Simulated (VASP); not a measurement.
## Nb3Sb: structure and properties in VASP

Wanted: the relaxed cell of Nb3Sb and its properties. The steps: first try, relaxing cell and atoms (PBEsol + D3(BJ)), second relaxation, density, ELF and potential (PBEsol + D3(BJ)), bands along the symmetry lines (PBEsol + D3(BJ)), density of states (PBEsol + D3(BJ)), bands along the symmetry lines (PBEsol + D3(BJ) + SOC), field gradients at the nuclei (PBEsol + D3(BJ)) and band structure (PBEsol + D3(BJ)), changed input. The start is a cell from a database of measured crystal structures.

Method: PBEsol with D3(BJ); plane waves and PAW (Nb_sv, Sb), in the first sound run; inputs show where later runs differ, in VASP 6.6.1.

**1. The starting structure**

Before any relaxation, the start is as follows. The structure is cubic, space group Pm-3n (No. 223). The conventional cell has a = 5.264 Å, b = 5.264 Å, c = 5.264 Å, α = 90.00°, β = 90.00°, γ = 90.00°. Nearest to Nb lie 2 Nb at 2.63 Å and 4 Sb at 2.94 Å. Sb has 12 Nb at 2.94 Å nearest. Farther neighbours are not listed.

**2. First try**

This run is made with a changed input; what comes of it follows.

File INCAR:

```
SYSTEM = Nb3Sb
PREC = Accurate
ENCUT = 400
EDIFF = 1E-06
NELM = 87
ISMEAR = 1
SIGMA = 0.2
LREAL = .FALSE.
ALGO = Normal
GGA = PS
IVDW = 12
NBANDS = 54
LASPH = .TRUE.
LORBIT = 11
LWAVE = .FALSE.
LCHARG = .FALSE.
KPAR = 4
IBRION = 2
NSW = 3
ISIF = 3
EDIFFG = -0.01
```

File POSCAR:

```
Nb3Sb
1.0
    5.2643000000      0.0000000000      0.0000000000
    0.0000000000      5.2643000000      0.0000000000
    0.0000000000      0.0000000000      5.2643000000
Nb Sb
6 2
Direct
    0.2500000000      0.0000000000      0.5000000000
    0.5000000000      0.7500000000      0.0000000000
    0.7500000000      0.0000000000      0.5000000000
    0.5000000000      0.2500000000      0.0000000000
    0.0000000000      0.5000000000      0.7500000000
    0.0000000000      0.5000000000      0.2500000000
    0.0000000000      0.0000000000      0.0000000000
    0.5000000000      0.5000000000      0.5000000000
```

File KPOINTS:

```
Automatic mesh
0
Gamma
4 4 4
0 0 0
```

The projector-augmented-wave data sets are Nb_sv and Sb (PBE family, release 64).

Run with:

```
$ mpirun -np 4 vasp_std
```

Output:

```text
[banner, memory and clock lines left out]
running    4 mpi-ranks, on    1 nodes
[...]
|                                                                             |
|               ----> ADVICE to this user running VASP <----                  |
|                                                                             |
|     You enforced a specific xc type in the INCAR file but a different       |
|     [... a line on the potential file left out ...]
|     I HOPE YOU KNOW WHAT YOU ARE DOING!                                     |
|                                                                             |

 LDA part: xc-table for (Slater+PW92), standard interpolation
 POSCAR, INCAR and KPOINTS ok, starting setup
[...]
entering main loop
       N       E                     dE             d eps       ncg     rms          rms(c)
DAV:   1     0.936757714484E+03    0.93676E+03   -0.40694E+04  1112   0.136E+03
DAV:   2     0.723205972574E+01   -0.92953E+03   -0.91020E+03  1314   0.558E+02
DAV:   3    -0.737218906052E+02   -0.80954E+02   -0.78719E+02  1768   0.117E+02
DAV:   4    -0.801455315621E+02   -0.64236E+01   -0.63762E+01  1872   0.317E+01
[...]
DAV:  11    -0.775033319566E+02    0.14196E-05   -0.45773E-04  1640   0.141E-01    0.268E-02
DAV:  12    -0.775033248081E+02    0.71485E-05   -0.36664E-05  1864   0.273E-02    0.510E-03
DAV:  13    -0.775033247158E+02    0.92276E-07   -0.17841E-06   992   0.570E-03
   1 F= -.83472384E+02 E0= -.83478881E+02  d E =-.834724E+02
[...]
N       E                     dE             d eps       ncg     rms          rms(c)
DAV:   1    -0.962891947492E+02   -0.18786E+02   -0.75320E+02  1190   0.210E+02    0.446E+01
DAV:   2    -0.788526480935E+02    0.17437E+02   -0.63204E+01  1364   0.585E+01    0.146E+01
DAV:   3    -0.746527535240E+02    0.41999E+01   -0.22376E+01  1632   0.265E+01    0.923E+00
DAV:   4    -0.750477494748E+02   -0.39500E+00   -0.34446E+00  1570   0.727E+00    0.277E+00
[...]
DAV:  10    -0.753438493947E+02    0.11463E-04   -0.38852E-05  1648   0.255E-02    0.153E-02
DAV:  11    -0.753438468544E+02    0.25403E-05   -0.73330E-06  1232   0.158E-02    0.200E-03
DAV:  12    -0.753438467240E+02    0.13043E-06   -0.54520E-07   768   0.508E-03
   2 F= -.82444254E+02 E0= -.82445404E+02  d E =0.102813E+01
 trial-energy change:    1.028130  1 .order    1.164992   -1.536677    3.866661
 step:   0.3173(harm=  0.2844)  dis= 0.00000  next Energy=   -83.720563 (dE=-0.248E+00)
[...]
N       E                     dE             d eps       ncg     rms          rms(c)
DAV:   1    -0.857179979674E+02   -0.10374E+02   -0.34195E+02  1168   0.145E+02    0.212E+01
DAV:   2    -0.796490718299E+02    0.60689E+01   -0.39166E+01  1512   0.391E+01    0.120E+01
DAV:   3    -0.770875555035E+02    0.25615E+01   -0.11995E+01  1706   0.191E+01    0.369E+00
DAV:   4    -0.772474536550E+02   -0.15990E+00   -0.17334E+00  1508   0.455E+00    0.136E+00
[...]
DAV:  11    -0.774318127256E+02   -0.16964E-05   -0.44295E-06  1064   0.935E-03    0.846E-03
DAV:  12    -0.774318142281E+02   -0.15025E-05   -0.59696E-07   738   0.594E-03    0.281E-03
DAV:  13    -0.774318144251E+02   -0.19700E-06   -0.34270E-07   692   0.443E-03
   3 F= -.83732709E+02 E0= -.83736085E+02  d E =-.260325E+00
[...]
opt :   0.3283  next Energy=   -83.733058 (dE=-0.261E+00)
```

Wall time 26 s (4 MPI ranks of Intel Xeon 6975P-C (Granite Rapids), shared host); peak memory 0.94 GiB.

The logs omit lines about the potential files and the build; timing stands in the text.

From OUTCAR (step 2):

```text
 Edisp (eV)   -7.10041

 k-point     1 :       0.0000    0.0000    0.0000
  band No.  band energies     occupation
    ...
     40      11.6452      2.00000
     41      11.6452      2.00000
     42      11.6452      2.00000
     43      12.3179      2.05599
     44      12.3179      2.05599
     45      13.8212     -0.00000
     46      14.9439     -0.00000
     47      14.9439     -0.00000
     48      14.9439     -0.00000
     49      16.0100     -0.00000
    ...

 Edisp (eV)   -6.30089

  Total      -0.38000    -0.38000    -0.38000    -0.00000     0.00000     0.00000
  in kB      -4.40203    -4.40203    -4.40203    -0.00000     0.00000     0.00000
  external pressure =       -4.40 kB  Pullay stress =        0.00 kB

 POSITION                                       TOTAL-FORCE (eV/Angst)
 -----------------------------------------------------------------------------------
      1.29287     -0.00000      2.58573        -0.000000     -0.000000      0.000000
      2.58573      3.87860     -0.00000        -0.000000     -0.000000     -0.000000
      3.87860      0.00000      2.58573         0.000000      0.000000      0.000000
      2.58573      1.29287     -0.00000         0.000000      0.000000      0.000000
      0.00000      2.58573      3.87860         0.000000     -0.000000      0.000000
      0.00000      2.58573      1.29287        -0.000000      0.000000     -0.000000
      0.00000      0.00000      0.00000         0.000000      0.000000     -0.000000
      2.58573      2.58573      2.58573         0.000000      0.000000     -0.000000
 -----------------------------------------------------------------------------------
    total drift:                                0.000000      0.000000     -0.000000

  FREE ENERGIE OF THE ION-ELECTRON SYSTEM (eV)
  ---------------------------------------------------
  free  energy   TOTEN  =       -83.7327091805 eV

  energy  without entropy=      -83.7428355353  energy(sigma->0) =      -83.73608463

[... 19 further parts left out ...]
[key lines of the parts left out:]
E-fermi :  12.5239
```

The relaxation used up its NSW steps before forces and stress met EDIFFG.

The fault in the input: too few ionic steps (NSW = "3"). Raise NSW.

**3. Relaxing cell and atoms (PBEsol + D3(BJ))**

Properties are meant for the cell that this level of theory prefers, so cell and atoms are relaxed first (ISIF = 3) until forces and stress are small; EDIFFG sets the threshold.

Changes to INCAR since step 2:

```diff
@@ -4,3 +4,3 @@
 EDIFF = 1E-06
-NELM = 87
+NELM = 100
 ISMEAR = 1
@@ -18,3 +18,3 @@
 IBRION = 2
-NSW = 3
+NSW = 60
 ISIF = 3
```

POSCAR is that of step 2.

KPOINTS is that of step 2.

Run with:

```
$ mpirun -np 4 vasp_std
```

Output:

```text
[banner, memory and clock lines left out]
running    4 mpi-ranks, on    1 nodes
 distrk:  each k-point on    1 cores,    4 groups
 distr:  one band on    1 cores,    1 groups

 POSCAR found type information on POSCAR NbSb
 POSCAR found :  2 types and       8 ions
 [... a notice as in an earlier step ...]

 LDA part: xc-table for (Slater+PW92), standard interpolation
 POSCAR, INCAR and KPOINTS ok, starting setup
 FFT: planning ... GRIDC
 FFT: planning ... GRID_SOFT
 FFT: planning ... GRID
 WAVECAR not read
 entering main loop
       N       E                     dE             d eps       ncg     rms          rms(c)
[... 13 cycles as in an earlier step ...]
   1 F= -.83472384E+02 E0= -.83478881E+02  d E =-.834724E+02
 curvature:   0.00 expect dE= 0.000E+00 dE for cont linesearch  0.000E+00
 trial: gam= 0.00000 g(F)=  0.282E-52 g(S)=  0.154E+01 ort = 0.000E+00 (trialstep = 0.100E+01)
 search vector abs. value=  0.154E+01
 bond charge predicted
       N       E                     dE             d eps       ncg     rms          rms(c)
[... 12 cycles as in an earlier step ...]
   2 F= -.82444254E+02 E0= -.82445404E+02  d E =0.102813E+01
[...]
3 F= -.83732709E+02 E0= -.83736085E+02  d E =-.260325E+00
 curvature:  -0.14 expect dE=-0.371E-03 dE for cont linesearch -0.371E-03
 ZBRENT: interpolating
 opt :   0.3283  next Energy=   -83.733058 (dE=-0.261E+00)
 bond charge predicted
       N       E                     dE             d eps       ncg     rms          rms(c)
DAV:   1    -0.774225481103E+02    0.92661E-02   -0.87750E-02  1190   0.228E+00    0.385E-01
DAV:   2    -0.774207963790E+02    0.17517E-02   -0.89684E-03  1504   0.622E-01    0.174E-01
DAV:   3    -0.774201850741E+02    0.61130E-03   -0.30272E-03  1680   0.305E-01    0.796E-02
DAV:   4    -0.774202348480E+02   -0.49774E-04   -0.45865E-04  1536   0.843E-02    0.261E-02
DAV:   5    -0.774202627693E+02   -0.27921E-04   -0.14245E-04  1806   0.534E-02    0.293E-02
DAV:   6    -0.774202872483E+02   -0.24479E-04   -0.39948E-05  1720   0.224E-02    0.867E-03
DAV:   7    -0.774202904149E+02   -0.31666E-05   -0.35052E-06   956   0.935E-03    0.291E-03
DAV:   8    -0.774202902741E+02    0.14071E-06   -0.77815E-07   654   0.622E-03
   4 F= -.83733125E+02 E0= -.83736400E+02  d E =-.260741E+00
 curvature:  -0.13 expect dE=-0.605E-05 dE for cont linesearch -0.605E-05
 trial: gam=-0.00540 g(F)=  0.826E-49 g(S)=  0.453E-04 ort = 0.835E-02 (trialstep = 0.866E+00)
 search vector abs. value=  0.144E-08
 reached required accuracy - stopping structural energy minimisation
```

The job ended after 31 s (4 MPI ranks; peak memory 0.96 GiB).

OUTCAR, selected parts (step 3):

```text
 Found     10 irreducible k-points:

   NELECT =      88.0000    total number of electrons

 Edisp (eV)   -6.30089

 E-fermi :  12.5518

 k-point     1 :       0.0000    0.0000    0.0000
  band No.  band energies     occupation
    ...
     40      11.6709      2.00000
     41      11.6709      2.00000
     42      11.6709      2.00000
     43      12.3452      2.05647
     44      12.3452      2.05647
     45      13.8605     -0.00000
     46      14.9763     -0.00000
     47      14.9763     -0.00000
     48      14.9763     -0.00000
     49      16.0485     -0.00000
    ...

 k-point     2 :       0.2500    0.0000    0.0000
  band No.  band energies     occupation
    ...
     40      11.6131      2.00000
     41      11.6131      2.00000
     42      11.6187      2.00000
     43      12.3739      2.01899
     44      12.3851      1.99632
     45      13.9748     -0.00000
     46      14.7157     -0.00000
     47      14.7157     -0.00000
     48      14.8394     -0.00000
     49      15.6343     -0.00000
    ...

 Edisp (eV)   -6.31283

  Total      -0.05005    -0.05005    -0.05005     0.00000     0.00000     0.00000
  in kB      -0.58088    -0.58088    -0.58088     0.00000     0.00000     0.00000
  external pressure =       -0.58 kB  Pullay stress =        0.00 kB

  energy-cutoff  :      400.00
  volume of cell :      138.05
      direct lattice vectors                 reciprocal lattice vectors
     5.168240205  0.000000000 -0.000000000     0.193489459 -0.000000000  0.000000000
     0.000000000  5.168240205 -0.000000000    -0.000000000  0.193489459  0.000000000
    -0.000000000 -0.000000000  5.168240205     0.000000000  0.000000000  0.193489459

 POSITION                                       TOTAL-FORCE (eV/Angst)
 -----------------------------------------------------------------------------------
      1.29206     -0.00000      2.58412        -0.000000     -0.000000     -0.000000
      2.58412      3.87618     -0.00000        -0.000000     -0.000000      0.000000
      3.87618      5.16824      2.58412         0.000000      0.000000      0.000000
      2.58412      1.29206     -0.00000         0.000000      0.000000     -0.000000
      0.00000      2.58412      3.87618        -0.000000     -0.000000     -0.000000
      5.16824      2.58412      1.29206         0.000000     -0.000000      0.000000
      5.16824      5.16824      5.16824        -0.000000      0.000000     -0.000000
      2.58412      2.58412      2.58412        -0.000000      0.000000     -0.000000
 -----------------------------------------------------------------------------------
    total drift:                                0.000000      0.000000      0.000000

  FREE ENERGIE OF THE ION-ELECTRON SYSTEM (eV)
  ---------------------------------------------------
  free  energy   TOTEN  =       -83.7331249071 eV

  energy  without entropy=      -83.7429496809  energy(sigma->0) =      -83.73639983

 reached required accuracy - stopping structural energy minimisation

 total charge
# of ion       s       p       d       tot
------------------------------------------
    1        2.184   6.010   2.630  10.824
    2        2.184   6.010   2.630  10.824
    3        2.184   6.010   2.630  10.824
    4        2.184   6.010   2.630  10.824
    5        2.184   6.010   2.630  10.824
    6        2.184   6.010   2.630  10.824
    7        1.061   1.422   0.118   2.601
    8        1.061   1.422   0.118   2.601
--------------------------------------------------
tot         15.226  38.905  16.017  70.147

[... 8 parts as in an earlier step ...]

[... 5 further parts left out ...]
```

CONTCAR:

```
Nb3Sb
   1.00000000000000
     5.1682402052027818    0.0000000000000000   -0.0000000000000000
     0.0000000000000000    5.1682402052027818   -0.0000000000000000
    -0.0000000000000000   -0.0000000000000000    5.1682402052027818
  Nb              Sb
     6     2
Direct
     0.2500000000000000    0.0000000000000000    0.5000000000000000
     0.5000000000000000    0.7500000000000000    0.0000000000000000
     0.7500000000000000    1.0000000000000000    0.5000000000000000
     0.5000000000000000    0.2500000000000000    0.0000000000000000
     0.0000000000000000    0.5000000000000000    0.7500000000000000
     1.0000000000000000    0.5000000000000000    0.2500000000000000
     1.0000000000000000    1.0000000000000000    1.0000000000000000
     0.5000000000000000    0.5000000000000000    0.5000000000000000
```

The k-mesh is coarse for a metal. The PAW data sets were made with PBE, which is usual practice but a small mismatch for other functionals. The run keeps the 48 symmetry operations of its start, so it cannot find a distortion of lower symmetry.

Relaxation path:

```csv
step,energy less that of the first step (eV),largest force (eV/Å),pressure (GPa),volume (Å³)
1,0.0000,0.0000,-10.12,145.89
2,1.0281,0.0000,30.23,122.89
3,-0.2603,0.0000,-0.44,138.31
4,-0.2607,0.0000,-0.06,138.05
```

```csv
"conventional cell, symmetrised",before,after,change
a (Å),5.264,5.168,-1.8 %
b (Å),5.264,5.168,-1.8 %
c (Å),5.264,5.168,-1.8 %
volume (Å³/atom),18.24,17.26,-5.4 %
```

Final coordinates:

```cif
data_structure
_symmetry_space_group_name_H-M 'P 1'
_symmetry_Int_Tables_number 1
_cell_length_a 5.1682
_cell_length_b 5.1682
_cell_length_c 5.1682
_cell_angle_alpha 90.000
_cell_angle_beta 90.000
_cell_angle_gamma 90.000
_cell_volume 138.05
loop_
_atom_site_label
_atom_site_type_symbol
_atom_site_fract_x
_atom_site_fract_y
_atom_site_fract_z
_atom_site_occupancy
Nb1 Nb 0.25000 0.00000 0.50000 1
Nb2 Nb 0.50000 0.75000 0.00000 1
Nb3 Nb 0.75000 0.00000 0.50000 1
Nb4 Nb 0.50000 0.25000 0.00000 1
Nb5 Nb 0.00000 0.50000 0.75000 1
Nb6 Nb 0.00000 0.50000 0.25000 1
Sb7 Sb 0.00000 0.00000 0.00000 1
Sb8 Sb 0.50000 0.50000 0.50000 1
```

This step gave:

```yaml
electrons: 88
bands: 54
irreducible_k_points: 10
symmetry_operations: 48
free_energy_toten: -83.7331 eV
energy_at_zero_smearing: -83.7364 eV
fermi_energy: 12.55 eV
pressure: -0.05809 GPa
metallic: yes
scf_cycles_over_all_ionic_steps: 46
```

It ends with forces that vanish by symmetry and a pressure of -0.06 GPa. The volume lies -5.4 % from that of the database's start, which holds the thermal and zero-point expansion of its experiment.

(Continued in part 2 of 6.)

[Lines on the potential files, build, host, timing and source positions are cut from VASP's logs without a mark.]

[Logs are printed without paths, hosts, clocks, repeated set-up lines and the standing remarks that a program may print on its own settings, such as how far it seeks lower states.]

[Hosts, paths, dates, database ids (printed as entryN), source tags and the programs' standing remarks are cut or masked in the printed files.]

[A measured line is paired with the nearest computed mode of its activity, which favours agreement.]

[In band tables of VASP the shares of atoms and orbitals are scaled to a sum of 1 inside the atoms' spheres.]
